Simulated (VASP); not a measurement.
**Li: single point with PBE**

Crystal: Li.

```
CELL_PARAMETERS angstrom
-1.75465 1.75465 1.75465
1.75465 -1.75465 1.75465
1.75465 1.75465 -1.75465
ATOMIC_POSITIONS crystal
Li 0.00000 0.00000 0.00000
```

```json
{
 "Program": "VASP 6.6.1",
 "Task": "single point",
 "Functional": "PBE",
 "Potentials or basis": "VASP PAW PBE potentials, release 64 (Li_sv)",
 "Cutoff": "520 eV",
 "k mesh": "11 × 11 × 11",
 "Occupations": "gaussian, width 0.017 eV",
 "Spin": "no spin polarisation"
}
```

The band gap on the k mesh is none (metal or under the smearing width).

Levels at points of the mesh, in eV from the Fermi level:
| k point | band 1 | band 2 | band 3 | band 4 | band 5 |
| --- | --- | --- | --- | --- | --- |
| (0.00, 0.00, 0.00) | -46.63 | -3.46 | 13.96 | 13.96 | 13.96 |

Wall time 6.2 s on 1 thread of Intel Xeon 6975P-C, with other jobs on the host, peak memory 0.13 GiB.
